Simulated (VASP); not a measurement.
# SrCd (Pm-3m) in VASP: electric field gradients with r2SCAN

Aim: the electric field gradients of SrCd with r2SCAN.

Program: VASP 6.6.1. These are calculated values, not measurements. Logs are shortened: lines on timing, memory, paths and dates and some standing lists are left out, and cuts for length are marked.

## 1. The structure

Symmetry: Pm-3m, No. 221, cubic system. Conventional cell: a = 4.003 Å, b = 4.003 Å, c = 4.003 Å, α = 90.00°, β = 90.00°, γ = 90.00°. Sr (site symmetry m-3m) has 8 Cd at 3.47 Å as nearest neighbours. Cd (site symmetry m-3m) has 8 Sr at 3.47 Å as nearest neighbours.

## 2. Electric field gradients, r2SCAN

The input, POSCAR:

```
SrCd
1.0
    4.0030000000      0.0000000000      0.0000000000
    0.0000000000      4.0030000000      0.0000000000
    0.0000000000      0.0000000000      4.0030000000
Sr Cd
1 1
Direct
    0.5000000000      0.5000000000      0.5000000000
    0.0000000000      0.0000000000      0.0000000000
```

The input, INCAR.step1:

```
ALGO = Normal
EDIFF = 1E-4
ENCUT = 520
GGA = PE
ISMEAR = -1
LASPH = T
LCHARG = F
LREAL = F
LWAVE = T
NBANDS = 18
NELM = 100
PREC = Accurate
SIGMA = 0.08
```

The input, INCAR.step2:

```
ALGO = Normal
EDIFF = 1E-8
ENCUT = 520
ISIF = 2
ISMEAR = -1
ISTART = 1
LASPH = T
LCHARG = F
LEFG = T
LMIXTAU = T
LREAL = F
LWAVE = F
METAGGA = R2SCAN
NBANDS = 18
NELM = 100
PREC = Accurate
SIGMA = 0.08
```

The input, KPOINTS:

```
k-points
0
Gamma
  10 10 10
```

Potentials or basis: VASP PAW PBE potentials, release 64 (Sr_sv, Cd).

The run is started by

```sh
> cat potpaw_PBE.64/Sr_sv/POTCAR potpaw_PBE.64/Cd/POTCAR > POTCAR
> cp INCAR.step1 INCAR
> mpirun -np 1 vasp_std > vasp.out
> cp INCAR.step2 INCAR
> mpirun -np 1 vasp_std > vasp.out
```

OUTCAR:

```text
EDIFF = 1E-8
   ENCUT = 520
   ISIF = 2
   ISMEAR = -1
   ISTART = 1
   LASPH = T
   LREAL = F
   METAGGA = R2SCAN
   NELM = 100
   PREC = Accurate

 ion  position               nearest neighbor table
   1  0.500  0.500  0.500-   2 3.47   2 3.47   2 3.47   2 3.47   2 3.47   2 3.47   2 3.47   2 3.47

   2  0.000  0.000  0.000-   1 3.47   1 3.47   1 3.47   1 3.47   1 3.47   1 3.47   1 3.47   1 3.47

  LATTYP: Found a simple cubic cell.
 ALAT       =     4.0030000000

  Lattice vectors:

 A1 = (   4.0030000000,   0.0000000000,   0.0000000000)
 A2 = (   0.0000000000,   4.0030000000,   0.0000000000)
 A3 = (   0.0000000000,   0.0000000000,   4.0030000000)

Analysis of symmetry for initial positions (statically):
=====================================================================
 Subroutine PRICEL returns:
 Original cell was already a primitive cell.

 Routine SETGRP: Setting up the symmetry group for a
 simple cubic supercell.

 Subroutine GETGRP returns: Found 48 space group operations
 (whereof 48 operations were pure point group operations)
 out of a pool of 48 trial point group operations.

The static configuration has the point symmetry O_h .

Analysis of symmetry for dynamics (positions and initial velocities):
=====================================================================
 Subroutine PRICEL returns:
 Original cell was already a primitive cell.

 Routine SETGRP: Setting up the symmetry group for a
 simple cubic supercell.

 Subroutine GETGRP returns: Found 48 space group operations
 (whereof 48 operations were pure point group operations)
 out of a pool of 48 trial point group operations.

The dynamic configuration has the point symmetry O_h .

 Subroutine INISYM returns: Found 48 space group operations
 (whereof 48 operations are pure point group operations),
 and found     1 'primitive' translations

----------------------------------------------------------------------------------------

                                     Primitive cell

  volume of cell :      64.1441

  direct lattice vectors                    reciprocal lattice vectors
     4.003000000  0.000000000  0.000000000     0.249812641  0.000000000  0.000000000
     0.000000000  4.003000000  0.000000000     0.000000000  0.249812641  0.000000000
     0.000000000  0.000000000  4.003000000     0.000000000  0.000000000  0.249812641

  length of vectors
     4.003000000  4.003000000  4.003000000     0.249812641  0.249812641  0.249812641

  position of ions in fractional coordinates (direct lattice)
     0.500000000  0.500000000  0.500000000
     0.000000000  0.000000000  0.000000000

  ion indices of the primitive-cell ions
   primitive index   ion index
                 1           1
                 2           2

----------------------------------------------------------------------------------------

 KPOINTS: k-points

Automatic generation of k-mesh.
 Grid dimensions read from file:
 generate k-points for:   10   10   10

 Generating k-lattice:

  Cartesian coordinates                     Fractional coordinates (reciprocal lattice)
     0.024981264  0.000000000  0.000000000     0.100000000  0.000000000  0.000000000
     0.000000000  0.024981264  0.000000000     0.000000000  0.100000000  0.000000000
     0.000000000  0.000000000  0.024981264     0.000000000  0.000000000  0.100000000

  Length of vectors
     0.024981264  0.024981264  0.024981264

  Shift w.r.t. Gamma in fractional coordinates (k-lattice)
     0.000000000  0.000000000  0.000000000

 Subroutine IBZKPT returns following result:
 ===========================================

 Found     56 irreducible k-points:

 Following reciprocal coordinates:
            Coordinates               Weight
  0.000000  0.000000  0.000000      1.000000
  0.100000  0.000000  0.000000      6.000000
  0.200000  0.000000  0.000000      6.000000
  0.300000  0.000000  0.000000      6.000000
  0.400000  0.000000  0.000000      6.000000
  0.500000  0.000000  0.000000      3.000000
[... 16 lines left out ...]
  0.200000  0.100000  0.100000     24.000000
  0.300000  0.100000  0.100000     24.000000
 [... further k-points ...]
   k-points           NKPTS =     56   k-points in BZ     NKDIM =     56   number of bands    NBANDS=     18
   number of dos      NEDOS =    301   number of ions     NIONS =      2
   total plane-waves  NPLWV =  27000
   dimension x,y,z NGX =    30 NGY =   30 NGZ =   30
   dimension x,y,z NGXF=    60 NGYF=   60 NGZF=   60
   ions per type =               1   1
   NGX,Y,Z   is equivalent  to a cutoff of  12.46, 12.46, 12.46 a.u.
   NGXF,Y,Z  is equivalent  to a cutoff of  24.92, 24.92, 24.92 a.u.
 SYSTEM =  unknown system
   PREC   = accura    normal or accurate (medium, high low for compatibility)
   ISTART =      1    job   : 0-new  1-cont  2-samecut
   ICHARG =      0    charge: 1-file 2-atom 10-const
   ISPIN  =      1    spin polarized calculation?
   LNONCOLLINEAR =      F non collinear calculations
   LSORBIT =      F    spin-orbit coupling
   LASPH  =      T    aspherical Exc in radial PAW
   ENCUT  =  520.0 eV  38.22 Ry    6.18 a.u.   7.44  7.44  7.44*2*pi/ulx,y,z
   NELM   =    100;   NELMIN=  2; NELMDL=  0     # of ELM steps
   EDIFF  = 0.1E-07   stopping-criterion for ELM
   LREAL  =      F    real-space projection
   EDIFFG = 0.1E-06   stopping-criterion for IOM
   NSW    =      0    number of steps for IOM
   IBRION =     -1    ionic relax: 0-MD 1-quasi-New 2-CG
   NFREE  =      0    steps in history (QN), initial steepest desc. (CG)
   ISIF   =      2    stress and relaxation
   ISYM   =      2    0-nonsym 1-usesym 2-fastsym
   POTIM  = 0.5000    time-step for ionic-motion
   TEBEG  =    0.0;   TEEND  =   0.0 temperature during run
   PSTRESS=    0.0 pullay stress
   NELECT =      22.0000    total number of electrons
   NUPDOWN=      -1.0000    fix difference up-down
   EMIN   =  10.00;   EMAX   =-10.00  energy-range for DOS
   EFERMI =   0.00;   METHOD = LEGACY
   ISMEAR =    -1;   SIGMA  =   0.08  broadening in eV -4-tet -1-fermi 0-gaus
   EFERMI_NEDOS =   21; number of points for ismear=-14 and -15
   IALGO  =     38    algorithm
   IMIX   =      4    mixing-type and parameters
     AMIX     =   0.40;   BMIX     =  1.00
     AMIX_MAG =   1.60;   BMIX_MAG =  1.00
  volume/ion in A,a.u.               =      32.07       216.43
  Fermi-wavevector in a.u.,A,eV,Ry     =   1.145944  2.165521 17.867009  1.313188
  Thomas-Fermi vector in A             =   2.282631
   LORBIT       =      0    0 simple, 1 ext, 2 COOP (PROOUT), +10 PAW based schemes
   METAGGA = R2SCAN    functional components
   LHFCALC =     F    Hartree Fock is set to
   AEXX    =    0.0000 exact exchange contribution
   IVDW    =     0    specifies the selected vdW correction
   LEPSILON=     F    determine dielectric tensor
   LRPA    =     F    only Hartree local field effects (RPA)
 non-spin polarized calculation
  energy-cutoff  :      520.00
  volume of cell :       64.14
 maximum number of plane-waves:      1751
 NGX is ok and might be reduce to    30
   NGX = 15   NGY = 15   NGZ = 15

 number of electron      21.9999998 magnetization

 Free energy of the ion-electron system (eV)
  ---------------------------------------------------
  ext. energy  EPLUGINS =         0.00000000
  ---------------------------------------------------
  free energy    TOTEN  =       -35.91033106 eV

  energy without entropy =      -35.88293044  energy(sigma->0) =      -35.89663075

 E-fermi :   2.2638     XC(G=0):  -9.7243

 val. band max:        2.2408598488   @ k =   0.4000   0.4000   0.1000
 cond. band min:       2.2671480129   @ k =   0.3000   0.2000   0.2000
 fundamental gap:      0.0262881640
 Fermi energy:         2.2637963869

 k-point     1 :       0.0000    0.0000    0.0000
  band No.  band energies     occupation
      1     -34.9435      2.00000
      2     -16.2663      2.00000
      3     -16.2663      2.00000
      4     -16.2663      2.00000
      5      -6.7600      2.00000
      6      -6.7600      2.00000
[... 10 lines left out ...]
     17       7.9138      0.00000
     18       7.9138      0.00000

 k-point     2 :       0.1000    0.0000    0.0000
  band No.  band energies     occupation
      1     -34.9424      2.00000
      2     -16.2884      2.00000
      3     -16.2646      2.00000
      4     -16.2646      2.00000
      5      -6.7573      2.00000
      6      -6.7421      2.00000
[... 10 lines left out ...]
     17       8.3178      0.00000
     18       8.3178      0.00000

 k-point     3 :       0.2000    0.0000    0.0000
  band No.  band energies     occupation
      1     -34.9393      2.00000
      2     -16.3458      2.00000
      3     -16.2603      2.00000
      4     -16.2603      2.00000
      5      -6.7501      2.00000
      6      -6.6954      2.00000
[... 10 lines left out ...]
     17       9.1027      0.00000
     18       9.1027      0.00000

 k-point     4 :       0.3000    0.0000    0.0000
  band No.  band energies     occupation
      1     -34.9356      2.00000
      2     -16.4155      2.00000
      3     -16.2549      2.00000
      4     -16.2549      2.00000
      5      -6.7412      2.00000
      6      -6.6381      2.00000
[... 10 lines left out ...]
     17      10.0273      0.00000
     18      10.0273      0.00000

 k-point     5 :       0.4000    0.0000    0.0000
  band No.  band energies     occupation
      1     -34.9325      2.00000
      2     -16.4709      2.00000
      3     -16.2506      2.00000
      4     -16.2506      2.00000
      5      -6.7341      2.00000
      6      -6.6271      2.00000
[... 10 lines left out ...]
     17       9.8523      0.00000
     18      11.0645      0.00000

 k-point     6 :       0.5000    0.0000    0.0000
  band No.  band energies     occupation
      1     -34.9314      2.00000
      2     -16.4918      2.00000
      3     -16.2489      2.00000
      4     -16.2489      2.00000
      5      -6.7313      2.00000
      6      -6.6305      2.00000
[... 307 lines left out ...]
 k-point    21 :       0.5000    0.5000    0.0000
  band No.  band energies     occupation
      1     -34.9199      2.00000
      2     -16.4504      2.00000
      3     -16.4504      2.00000
      4     -16.2254      2.00000
      5      -6.7567      2.00000
      6      -6.6689      2.00000
[... 10 lines left out ...]
     17       8.9559      0.00000
     18       9.0515      0.00000

 k-point    22 :       0.1000    0.1000    0.1000
  band No.  band energies     occupation
      1     -34.9401      2.00000
      2     -16.2888      2.00000
      3     -16.2825      2.00000
      4     -16.2825      2.00000
      5      -6.7294      2.00000
      6      -6.7294      2.00000
[... 10 lines left out ...]
     17       8.2765      0.00000
     18       8.6273      0.00000

 k-point    23 :       0.2000    0.1000    0.1000
  band No.  band energies     occupation
      1     -34.9371      2.00000
      2     -16.3413      2.00000
      3     -16.2808      2.00000
      4     -16.2780      2.00000
      5      -6.7235      2.00000
      6      -6.6828      2.00000
[... 10 lines left out ...]
     17       9.0080      0.00000
     18       9.1531      0.00000

 k-point    24 :       0.3000    0.1000    0.1000
  band No.  band energies     occupation
      1     -34.9333      2.00000
      2     -16.4094      2.00000
      3     -16.2742      2.00000
      4     -16.2724      2.00000
      5      -6.7163      2.00000
      6      -6.6347      2.00000
[... 10 lines left out ...]
     17       9.4458      0.00000
     18      10.0572      0.00000

 [... further k-points ...]
[... 5 lines left out ...]
  --------------------------------------------------------------------------------------
  -------------------------------------------------------------------------------------
  Total        0.3724716      0.3724716      0.3724716      0.0000000      0.0000000      0.0000000
  in kB        9.3035126      9.3035126      9.3035126      0.0000000      0.0000000      0.0000000
  external PRESSURE =       9.3035126 kB  Pullay stress =       0.0000000 kB

 VOLUME and BASIS-vectors are now :
 -----------------------------------------------------------------------------
  energy-cutoff  :      520.00
  volume of cell :       64.14
      direct lattice vectors                 reciprocal lattice vectors
     4.003000000  0.000000000  0.000000000     0.249812641  0.000000000  0.000000000
     0.000000000  4.003000000  0.000000000     0.000000000  0.249812641  0.000000000
     0.000000000  0.000000000  4.003000000     0.000000000  0.000000000  0.249812641

 POSITION                                       TOTAL-FORCE (eV/Angst)
 -----------------------------------------------------------------------------------
      2.00150      2.00150      2.00150         0.000000      0.000000      0.000000
      0.00000      0.00000      0.00000         0.000000      0.000000      0.000000
 -----------------------------------------------------------------------------------
    total drift:                                0.000000      0.000000     -0.000000

  FREE ENERGIE OF THE ION-ELECTRON SYSTEM (eV)
  ---------------------------------------------------
  free  energy   TOTEN  =       -35.9103310643 eV

  energy  without entropy=      -35.8829304361  energy(sigma->0) =      -35.89663075

 Electric field gradients (V/A^2)
---------------------------------------------------------------------
 ion       V_xx      V_yy      V_zz      V_xy      V_xz      V_yz
---------------------------------------------------------------------
   1      -0.000    -0.000     0.000     0.000     0.000    -0.000
   2      -0.000     0.000     0.000    -0.000    -0.000     0.000
---------------------------------------------------------------------

 Electric field gradients after diagonalization (V/A^2)
 (convention: |V_zz| > |V_xx| > |V_yy|)
----------------------------------------------------------------------
 ion       V_xx      V_yy      V_zz     asymmetry (V_yy - V_xx)/ V_zz
----------------------------------------------------------------------
   1      -0.000    -0.000     0.000       0.095
   2       0.000     0.000    -0.000       0.169
----------------------------------------------------------------------

           NMR quadrupolar parameters

 Cq : quadrupolar parameter    Cq=e*Q*V_zz/h
 eta: asymmetry parameters     (V_yy - V_xx)/ V_zz
 Q  : nuclear electric quadrupole moment in mb (millibarn)
----------------------------------------------------------------------
 ion       Cq(MHz)       eta       Q (mb)
----------------------------------------------------------------------
   1       0.000       0.095       1.000
   2      -0.000       0.169       1.000
----------------------------------------------------------------------
```

Wall time 3.6 min (1 thread of Intel Xeon Platinum 8259CL at 2.50GHz (Skylake/Cascade Lake), shared host); peak memory 0.22 GiB.

What came out:

```
Free energy            : -35.9103 eV
Pressure               : 0.9 GPa
Band gap on the k mesh : none (metal or under the smearing width)
```

Levels at points of the mesh, in eV from the Fermi level:
| k point | band 7 | band 8 | band 9 | band 10 | band 11 | band 12 | band 13 | band 14 | band 15 | band 16 |
| --- | --- | --- | --- | --- | --- | --- | --- | --- | --- | --- |
| (0.00, 0.00, 0.00) | -8.86 | -8.86 | -8.86 | -6.07 | 1.63 | 1.63 | 4.26 | 4.26 | 4.26 | 5.65 |
| (0.50, 0.00, 0.00) | -8.89 | -8.85 | -8.84 | -3.82 | -2.42 | 2.11 | 2.51 | 2.51 | 5.72 | 6.60 |
| (0.50, 0.50, 0.00) | -8.93 | -8.93 | -8.72 | -3.24 | -0.08 | -0.08 | 1.51 | 4.22 | 4.22 | 6.62 |
| (0.50, 0.50, 0.50) | -8.95 | -8.71 | -8.71 | -0.83 | -0.83 | -0.83 | -0.67 | 5.07 | 5.07 | 5.07 |

Electric field gradients, principal values (V/Å²):
```csv
atom,Vxx,Vyy,Vzz
1 Sr,0.000,0.000,0.000
2 Cd,0.000,0.000,0.000
```

Caveat: the PAW data sets were made with another functional, which shifts forces and pressure a little.
